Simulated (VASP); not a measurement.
Input of a VASP 6.6.1 run:

File POSCAR:

```
InAg3
1.0
    4.1589179500      0.0000000000      0.0000000000
    0.0000000000      4.1589179500      0.0000000000
    0.0000000000      0.0000000000      4.1589179500
In Ag
1 3
Direct
    0.0000000000      0.0000000000      0.0000000000
    0.0000000000      0.5000000000      0.5000000000
    0.5000000000      0.0000000000      0.5000000000
    0.5000000000      0.5000000000      0.0000000000
```

INCAR.step1

```
PREC     = Accurate       # precision mode
ENCUT    = 520            # plane-wave cutoff, eV
ISMEAR   = -1             # smearing method
SIGMA    = 0.1            # smearing width, eV
LREAL    = F              # projectors in reciprocal space
LASPH    = T              # aspherical terms in the spheres
NELM     = 80             # most SCF steps
GGA      = PE             # functional
ALGO     = Normal         # electronic algorithm
EDIFF    = 1E-4           # SCF threshold, eV
LWAVE    = T              # write WAVECAR
LCHARG   = F              # write CHGCAR
```

Contents of INCAR.step2:

```
PREC     = Accurate       # precision mode
ENCUT    = 520            # plane-wave cutoff, eV
EDIFF    = 1E-6           # SCF threshold, eV
ISMEAR   = -1             # smearing method
SIGMA    = 0.1            # smearing width, eV
LREAL    = F              # projectors in reciprocal space
LASPH    = T              # aspherical terms in the spheres
NELM     = 80             # most SCF steps
ALGO     = Normal         # electronic algorithm
ISIF     = 2              # what is computed and relaxed
LWAVE    = F              # write WAVECAR
LCHARG   = F              # write CHGCAR
METAGGA  = R2SCAN         # meta-GGA
LMIXTAU  = T            
IBRION   = 2              # ionic algorithm
NSW      = 50             # ionic steps
EDIFFG   = -0.01          # ionic threshold
ISTART   = 1
```

File KPOINTS:

```
regular mesh
0
Gamma
  8 8 8
```

Potentials or basis: VASP PAW PBE potentials, release 64 (In_d, Ag).

Run with:

```console
$ cat potpaw_PBE.64/In_d/POTCAR potpaw_PBE.64/Ag/POTCAR > POTCAR
$ cp INCAR.step1 INCAR
$ mpirun -np 1 vasp_std > vasp.out
$ cp INCAR.step2 INCAR
$ mpirun -np 1 vasp_std > vasp.out
```

(1) Predict the band gap on the k mesh.

Results:

(1) zero (band 23 reaches 12.51 eV, above the bottom of band 24 at 7.30 eV).

Caveat: the relaxation stopped at its first step, so nothing moved; spin-orbit coupling is left out, which moves the levels of the heavy elements.

Cost: the r2SCAN relaxation behind this (4 atoms in its input) took 3.3 min of wall time on one MPI rank of virtual AMD Turin. The host was shared, so the time is rough.
